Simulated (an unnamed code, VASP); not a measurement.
# Ac (Actinium) in two plane-wave programs

One calculation is typed for both programs; each brings its own data sets and cutoff. How far apart do they land? The cell is taken from a series of VASP runs on this material, whose earlier steps may have relaxed, scaled or displaced it; both programs get it as it stands.

Program: the unnamed code. Level of theory: plane waves, with VASP 6.6.1 beside it; single point at PBE. Results are calculated unless marked as measured.

## Step 1: Set-up

The structure is cubic, space group Fm-3m (No. 225). Conventional cell: a = 5.311 Å, b = 5.311 Å, c = 5.311 Å, α = 90.00°, β = 90.00°, γ = 90.00°. Nearest to Ac lie 12 Ac at 3.76 Å.

## Step 2: VASP: single point, PBE

With cell and atoms fixed, the geometry can't cause a difference; cores, projectors, grids and the points listed under the comparison can.

Lines of VASP's logs that name or quote its potential files are left out.

The input asks for a relaxation, which ended at its first step since no free force or stress exceeded the threshold; so it serves as a single point.

INCAR reads:

```
SYSTEM = Ac
PREC = Accurate
ENCUT = 520
EDIFF = 1E-07
NELM = 100
ISMEAR = 1
SIGMA = 0.15
LREAL = .FALSE.
ALGO = Normal
GGA = PE
NBANDS = 11
LASPH = .TRUE.
LORBIT = 11
LWAVE = .FALSE.
LCHARG = .FALSE.
KPAR = 4
IBRION = 2
NSW = 50
ISIF = 4
EDIFFG = -0.005
```

POSCAR reads:

```
Ac
1.0
    0.0000000000      2.6555000000      2.6555000000
    2.6555000000      0.0000000000      2.6555000000
    2.6555000000      2.6555000000      0.0000000000
Ac
1
Direct
    0.0000000000      0.0000000000      0.0000000000
```

KPOINTS reads:

```
Automatic mesh
0
Gamma
16 16 16
0 0 0
```

The projector-augmented-wave data sets are Ac (PBE family, release 64).

Started as:

```sh
> mpirun -np 4 vasp_std
```

Numbers of over 12 decimals in the logs are rounded to 6 here.

The log of the run:

```text
[banner, memory and clock lines left out]
running    4 mpi-ranks, on    1 nodes
 distrk:  each k-point on    1 cores,    4 groups
 distr:  one band on    1 cores,    1 groups

 POSCAR found type information on POSCAR Ac
 POSCAR found :  1 types and       1 ions
 LDA part: xc-table for (Slater+PW92), standard interpolation
 POSCAR, INCAR and KPOINTS ok, starting setup
 FFT: planning ... GRIDC
 FFT: planning ... GRID_SOFT
 FFT: planning ... GRID
 WAVECAR not read
 entering main loop
       N       E                     dE             d eps       ncg     rms          rms(c)
DAV:   1     0.887833542121E+02    0.88783E+02   -0.43865E+03  3190   0.865E+02
DAV:   2     0.239520521810E+01   -0.86388E+02   -0.84373E+02  3734   0.215E+02
DAV:   3    -0.374244036438E+01   -0.61376E+01   -0.59654E+01  5272   0.626E+01
DAV:   4    -0.396446312659E+01   -0.22202E+00   -0.22118E+00  5156   0.110E+01
DAV:   5    -0.397215014096E+01   -0.76870E-02   -0.76845E-02  4836   0.158E+00    0.837E+00
DAV:   6    -0.393089700803E+01    0.41253E-01   -0.41317E-02  5080   0.122E+00    0.502E+00
DAV:   7    -0.391050981025E+01    0.20387E-01   -0.55943E-02  5017   0.135E+00    0.301E-01
DAV:   8    -0.391043457537E+01    0.75235E-04   -0.36194E-03  4282   0.476E-01    0.226E-02
DAV:   9    -0.391045147803E+01   -0.16903E-04   -0.15245E-04  5336   0.102E-01    0.914E-03
DAV:  10    -0.391044641345E+01    0.50646E-05   -0.21026E-05  5051   0.306E-02    0.517E-03
DAV:  11    -0.391044725118E+01   -0.83773E-06   -0.21148E-06  4219   0.112E-02    0.998E-04
DAV:  12    -0.391044699714E+01    0.25404E-06   -0.68457E-08  3164   0.269E-03    0.414E-04
DAV:  13    -0.391044693989E+01    0.57247E-07   -0.12479E-08  2300   0.142E-03
   1 F= -.39104469E+01 E0= -.39105627E+01  d E =-.391045E+01
 curvature:   0.00 expect dE= 0.000E+00 dE for cont linesearch  0.000E+00
 trial: gam= 0.00000 g(F)=  0.916E-66 g(S)=  0.138E-32 ort = 0.000E+00 (trialstep = 0.100E+01)
 search vector abs. value=  0.100E-09
 reached required accuracy - stopping structural energy minimisation
```

From OUTCAR (step 2):

```text
ion  position               nearest neighbor table
   1  0.000  0.000  0.000-

  LATTYP: Found a face centered cubic cell.
 ALAT       =     5.3110000000

 Subroutine GETGRP returns: Found 48 space group operations
 (whereof 48 operations were pure point group operations)

The static configuration has the point symmetry O_h .

 Found    145 irreducible k-points:

   k-points           NKPTS =    145   k-points in BZ     NKDIM =    145   number of bands    NBANDS=     11

   dimension x,y,z NGX =    28 NGY =   28 NGZ =   28
   dimension x,y,z NGXF=    56 NGYF=   56 NGZF=   56

   ENCUT  =  520.0 eV  38.22 Ry    6.18 a.u.   6.98  6.98  6.98*2*pi/ulx,y,z

   NELECT =      11.0000    total number of electrons

 k-points in reciprocal lattice and weights: Automatic mesh
   0.00000000  0.00000000  0.00000000       0.000
   0.06250000  0.00000000  0.00000000       0.002
   0.12500000  0.00000000  0.00000000       0.002
   0.18750000  0.00000000  0.00000000       0.002
   0.25000000  0.00000000  0.00000000       0.002
   0.31250000  0.00000000  0.00000000       0.002
   0.37500000  0.00000000  0.00000000       0.002
   0.43750000  0.00000000  0.00000000       0.002
   0.50000000  0.00000000  0.00000000       0.001
[...]
-0.31250000  0.50000000  0.18750000       0.003
  -0.25000000  0.50000000  0.25000000       0.001

 average (electrostatic) potential at core
       1 -69.8351

 E-fermi :   7.6698

 k-point     1 :       0.0000    0.0000    0.0000
  band No.  band energies     occupation
      1     -27.6659      2.00000
      2      -6.4301      2.00000
      3      -6.4301      2.00000
      4      -6.4301      2.00000
      5       3.3888      2.00000
      6       9.3668     -0.00000
      7       9.3668     -0.00000
      8       9.3668     -0.00000
      9      10.1104     -0.00000
     10      11.8323      0.00000
    ...

 k-point     2 :       0.0625    0.0000    0.0000
  band No.  band energies     occupation
      1     -27.6586      2.00000
      2      -6.5358      2.00000
      3      -6.4412      2.00000
      4      -6.4412      2.00000
      5       3.5532      2.00000
      6       8.9897     -0.00000
      7       9.4125     -0.00000
      8       9.4125     -0.00000
      9      10.5505     -0.00000
     10      11.6111      0.00000
    ...

 k-point     3 :       0.1250    0.0000    0.0000
  band No.  band energies     occupation
      1     -27.6376      2.00000
      2      -6.8215      2.00000
      3      -6.4727      2.00000
      4      -6.4727      2.00000
      5       3.9955      2.00000
      6       8.5198     -0.00000
      7       9.5230     -0.00000
      8       9.5230     -0.00000
      9      11.0864      0.00000
     10      11.2791      0.00000
    ...

  Total        1.4692785      1.4692785      1.4692785      0.0000000      0.0000000     -0.0000000
  in kB       62.8558646     62.8558646     62.8558646      0.0000000      0.0000000     -0.0000000
  external PRESSURE =      62.8558646 kB  Pullay stress =       0.0000000 kB

  energy-cutoff  :      520.00
  volume of cell :       37.45
      direct lattice vectors                 reciprocal lattice vectors
     0.000000000  2.655500000  2.655500000    -0.188288458  0.188288458  0.188288458
     2.655500000  0.000000000  2.655500000     0.188288458 -0.188288458  0.188288458
     2.655500000  2.655500000  0.000000000     0.188288458  0.188288458 -0.188288458

 POSITION                                       TOTAL-FORCE (eV/Angst)
 -----------------------------------------------------------------------------------
      0.00000      0.00000      0.00000        -0.000000     -0.000000      0.000000
 -----------------------------------------------------------------------------------
    total drift:                                0.000000      0.000000     -0.000000

  FREE ENERGIE OF THE ION-ELECTRON SYSTEM (eV)
  ---------------------------------------------------
  free  energy   TOTEN  =        -3.9104469399 eV

  energy  without entropy=       -3.9107941464  energy(sigma->0) =       -3.91056268

 reached required accuracy - stopping structural energy minimisation

 total charge
# of ion       s       p       d       f       tot
--------------------------------------------------
    1        2.138   5.422   0.809   0.061   8.431

[... 3 further parts left out ...]
```

CONTCAR:

```
Ac
   1.00000000000000
     0.0000000000000000    2.6555000000000000    2.6555000000000000
     2.6555000000000000    0.0000000000000000    2.6555000000000000
     2.6555000000000000    2.6555000000000000    0.0000000000000000
  Ac
     1
Direct
     0.0000000000000000    0.0000000000000000    0.0000000000000000
```

## Step 3: unnamed code: single point, PBE

The unnamed code runs on its default PAW (the set named soft_2) files.

The same cell, functional, mesh and smearing now go to the unnamed code, which takes its cutoff from its data sets.

input.yaml reads:

```yaml
crystal:
  lattice:
    - [0.0, 2.6555, 2.6555]
    - [2.6555, 0.0, 2.6555]
    - [2.6555, 2.6555, 0.0]
  atoms:
    - { symbol: Ac, position: [0.0, 0.0, 0.0] }
hamiltonian:
  xc: pbe
  pseudopotentials: { kind: paw }
kpoints:
  mp_grid: { grid: [16, 16, 16] }
scf:
  occupations: { method: methfessel_paxton, width: 0.15 }
  n_extra_bands: 4
output:
  forces: true
  stress: true
  eigenvalues: true
```

Started as:

```sh
> dft run input.yaml --threads 2 --pin off --max-ram 4608MiB --backend cpu --events-out ev --progress --plain --runs-dir out
```

The log of the run:

```text
scf.n_extra_bands = 4 over 11 filled bands (N_el = 21.0): the run solves 15 bands
Engine: dft, aarch64-unknown-linux-gnu
Pseudopotentials: kind: paw
Pseudopotential: Ac, paw, valence charge 21, recommended cutoff 590 eV (normal), Ac.paw
Functional definition: PBE
  parameter kappa = 0.804
  parameter beta = 0.066725
  exchange = pbe_x(kappa = kappa, mu = beta*pi^2/3)
  correlation = pbe_c(beta = beta)
Crystal: 1 atoms, lattice volume = 37.451 Å³
Basis set: ecut = 590 eV, 1243 PW (Γ), exchange–correlation on 72×72×72 points (8 copies of the dense FFT grid, shifted against one another)
Bands: 15, of which v1, the nominal top of the filled ones, is band 11 counted from 1 (10 counted from 0)
Symmetry: 48 space group operations
Space group: Fm-3m (ITA 225), of the structure as read, at distance tolerance 3.3e-5 Å
k-points: 145 of 4096
Non-local potential: Ac, projectors of the file, l = 0: 3, l = 1: 3, l = 2: 3, l = 3: 3
PAW form: soft (Blöchl's): semilocal exchange-correlation on the pseudo side does not see the compensation charge
PAW one-centre angular grid: Ac, 590 points (default); XC on 64 Gauss nodes
Initial density: superposition of atomic densities (chi_scale 0.1, normalization cell)
Initial wavefunctions: pseudopotential atomic-orbital guess
Functional: x = pbe(κ = 0.804, μ = 0.219515), c = pbe(β = 0.066725)
SCF iter   1: F=—  HF=-16034.481108 eV  |F-HF|=—  |Δ(HF+E_count)|=         —  Δρ=1.22e-2  dr2=8.05e-2  ethr=3.10e-3  ⟨swp⟩=7.8  Hψ=14323  notcnv=0
preconditioner: auto → Kerker (q_TF=auto, 2.478 Å⁻¹)  [metal: Δε(μ)=0.061 eV  Ē_g=13.127 eV  σ=0.150 eV  W_gap=0.33  n_scr=14 (ndim 8)  ℏωp=18.2 eV  f_vac=0.000  D(μ)=1.68/eV (n_scr^D=14)]
SCF iter   2: F=—  HF=-16034.459954 eV  |F-HF|=—  |Δ(HF+E_count)|=   2.12e-2  S|Δr|=    0.00e0  Δρ=7.60e-3  dr2=3.28e-2  ethr=3.83e-4  ⟨swp⟩=2.0  Hψ=3813  notcnv=0  defer=17
SCF iter   3: F=—  HF=-16034.446021 eV  |F-HF|=—  |Δ(HF+E_count)|=   1.39e-2  S|Δr|=    0.00e0  Δρ=1.35e-3  dr2=4.94e-4  ethr=1.56e-4  ⟨swp⟩=2.0  Hψ=3540  notcnv=0  defer=17
SCF iter   4: F=—  HF=-16034.446013 eV  |F-HF|=—  |Δ(HF+E_count)|=   8.59e-6  S|Δr|=    0.00e0  Δρ=3.41e-4  dr2=2.22e-5  ethr=2.35e-6  ⟨swp⟩=2.4  Hψ=3381  notcnv=0  defer=17
SCF iter   5: F=—  HF=-16034.446019 eV  |F-HF|=—  |Δ(HF+E_count)|=   6.60e-6  S|Δr|=    0.00e0  Δρ=7.05e-5  dr2=9.70e-7  ethr=1.06e-7  ⟨swp⟩=3.0  Hψ=4022  notcnv=0  defer=17
SCF iter   6: F=-16034.446019 eV  HF=-16034.446019 eV  |F-HF|=1.21e-8  |Δ(HF+E_count)|=   2.68e-7  S|Δr|=    0.00e0  Δρ=1.24e-5  dr2=2.02e-8  ethr=4.76e-10  ⟨swp⟩=9.2  Hψ=14059  notcnv=0
SCF 1 converged in 6 iterations: F = -16034.446019 eV  dr2 = 2.02e-8
  greatest PAW one-centre occupation: 0.994 electrons in one spin orbital (limit 2), on the Ac atom at site 0 (counted from 0), in its partial waves of l = 2
SCF converged after 6 iterations
Stability not checked: this state was not tested for a lower state beside it, because cold or Methfessel-Paxton smearing, or corrected tetrahedra, fill the levels in a way that the test cannot read (fill_not_monotonic; see scf.lower_state_search)
Free energy (F): -16034.446019 eV
Harris-Foulkes:  -16034.446019 eV  (|F-HF|=1.21e-8)
Internal energy: -16034.446216 eV  (E = F + TS)
E sigma→0 (E₀):  -16034.446068 eV
Entropy (-TS):   0.000197 eV (0.197 meV/atom)
Fermi energy:    15.492152 eV
--- Per-component energies (eV) ---
  E_band       = -582.251852
  E_kinetic    = 398.649976
  E_local      = -3155.662994  (includes V_loc(G=0)·N_el)
  E_nonlocal   = 631.353594
  E_hartree    = 1102.138502
  E_xc         = -618.622436
  E_vxc        = -223.571362  (∫ρ·V_xc dr)
  E_paw        = -11651.295251  (= ΣΔE_a)
  E_vpaw       = -437.295497  (= ΣTr[D̂ρ^β])
  E_aug_tail   = 0.000799  (compensation charges beyond the density's cutoff)
  E_ewald      = -2741.008407
  E_smearing   = 0.000197  (= −TS)
  E_closure    = 0.000000  (closes the sum)
  Σ components = -16034.446019   (vs F -16034.446019, Δ=0.00e0)
--- Forces (eV/Å), atoms counted from 1 ---
  atom   1  Ac    -0.00000000    -0.00000000     0.00000000
  max |Σ_I F_I| component: 8.55e-31 eV/Å
--- Stress (GPa, compression-positive) ---
        6.267171       0.000000       0.000000
        0.000000       6.267171       0.000000
        0.000000      -0.000000       6.267171
  P = ⅓ Tr σ = 6.2672 GPa (62.672 kbar)
--- Band table (eV; the first three rows and the last of 145) ---
  k-point 0: bands = [... 7 lower, 1.4151, 1.4151, 11.2096, 17.1834, 17.1834, 17.1834, 17.8874, 19.5977]
  k-point 1: bands = [... 7 lower, 1.4040, 1.4040, 11.3748, 16.8001, 17.2290, 17.2290, 18.3336, 19.3916]
  k-point 2: bands = [... 7 lower, 1.3723, 1.3723, 11.8191, 16.3315, 17.3391, 17.3391, 18.8665, 19.0705]
  k-point 144: bands = [... 7 lower, -0.0399, 0.5595, 14.5793, 16.1814, 16.1814, 17.1922, 20.1364, 20.1364]
```

Elapsed: 6.8 s, on 2 threads of Arm Neoverse N1, shared host; peak memory 0.43 GiB; 13 s of CPU time.

The run ends at a pressure of 6.27 GPa.

## Step 4: Side by side

Known differences besides the potentials themselves: the data sets hold 21 valence electrons in the unnamed code (default PAW (the set named soft_2) files) and 11 in VASP; the cutoff is 590 eV in the unnamed code and 520 eV in VASP. Total energies have different zeros and are not compared.

Both answers:

| quantity | unnamed code | VASP | difference |
| --- | --- | --- | --- |
| pressure (GPa) | 6.27 | 6.29 | -0.02 |

The unnamed code's pressure holds a Pulay correction of 0.01 GPa; VASP's holds none.

## Step 5: What the set-up changes

Further runs change the set-up of one program: the unnamed code's method, potentials or start, or VASP's data sets, cutoff or form of LDA. The table gives the unnamed code less VASP for each quantity, since a change that brings one quantity closer may part another.

```csv
run,pressure (GPa)
as above,-0.018
The unnamed code's all-electron LAPW method,-0.035
```

The further unnamed-code run took 13 s on 2 threads of Arm Neoverse N1, shared host.

## Step 6: Summary of results

```json
{
  "difference in pressure (single point, PBE)": "-0.018 GPa"
}
```

What this shows: The difference in pressure is -0.018 GPa (single point, PBE), within the 1 GPa picked in this series as the mark of a large difference. Single point, PBE, the unnamed code's all-electron LAPW method: the difference in pressure goes from -0.018 to -0.035 GPa. How closely two codes agree says nothing of how well the functional describes the real material.

[Lines on the potential files, build, host, timing and source positions are cut from VASP's logs without a mark.]

[Logs are printed without paths, hosts, clocks, repeated set-up lines and the standing remarks that a program may print on its own settings, such as how far it seeks lower states.]

[Hosts, paths, dates, database ids (printed as entryN), source tags and the programs' standing remarks are cut or masked in the printed files.]
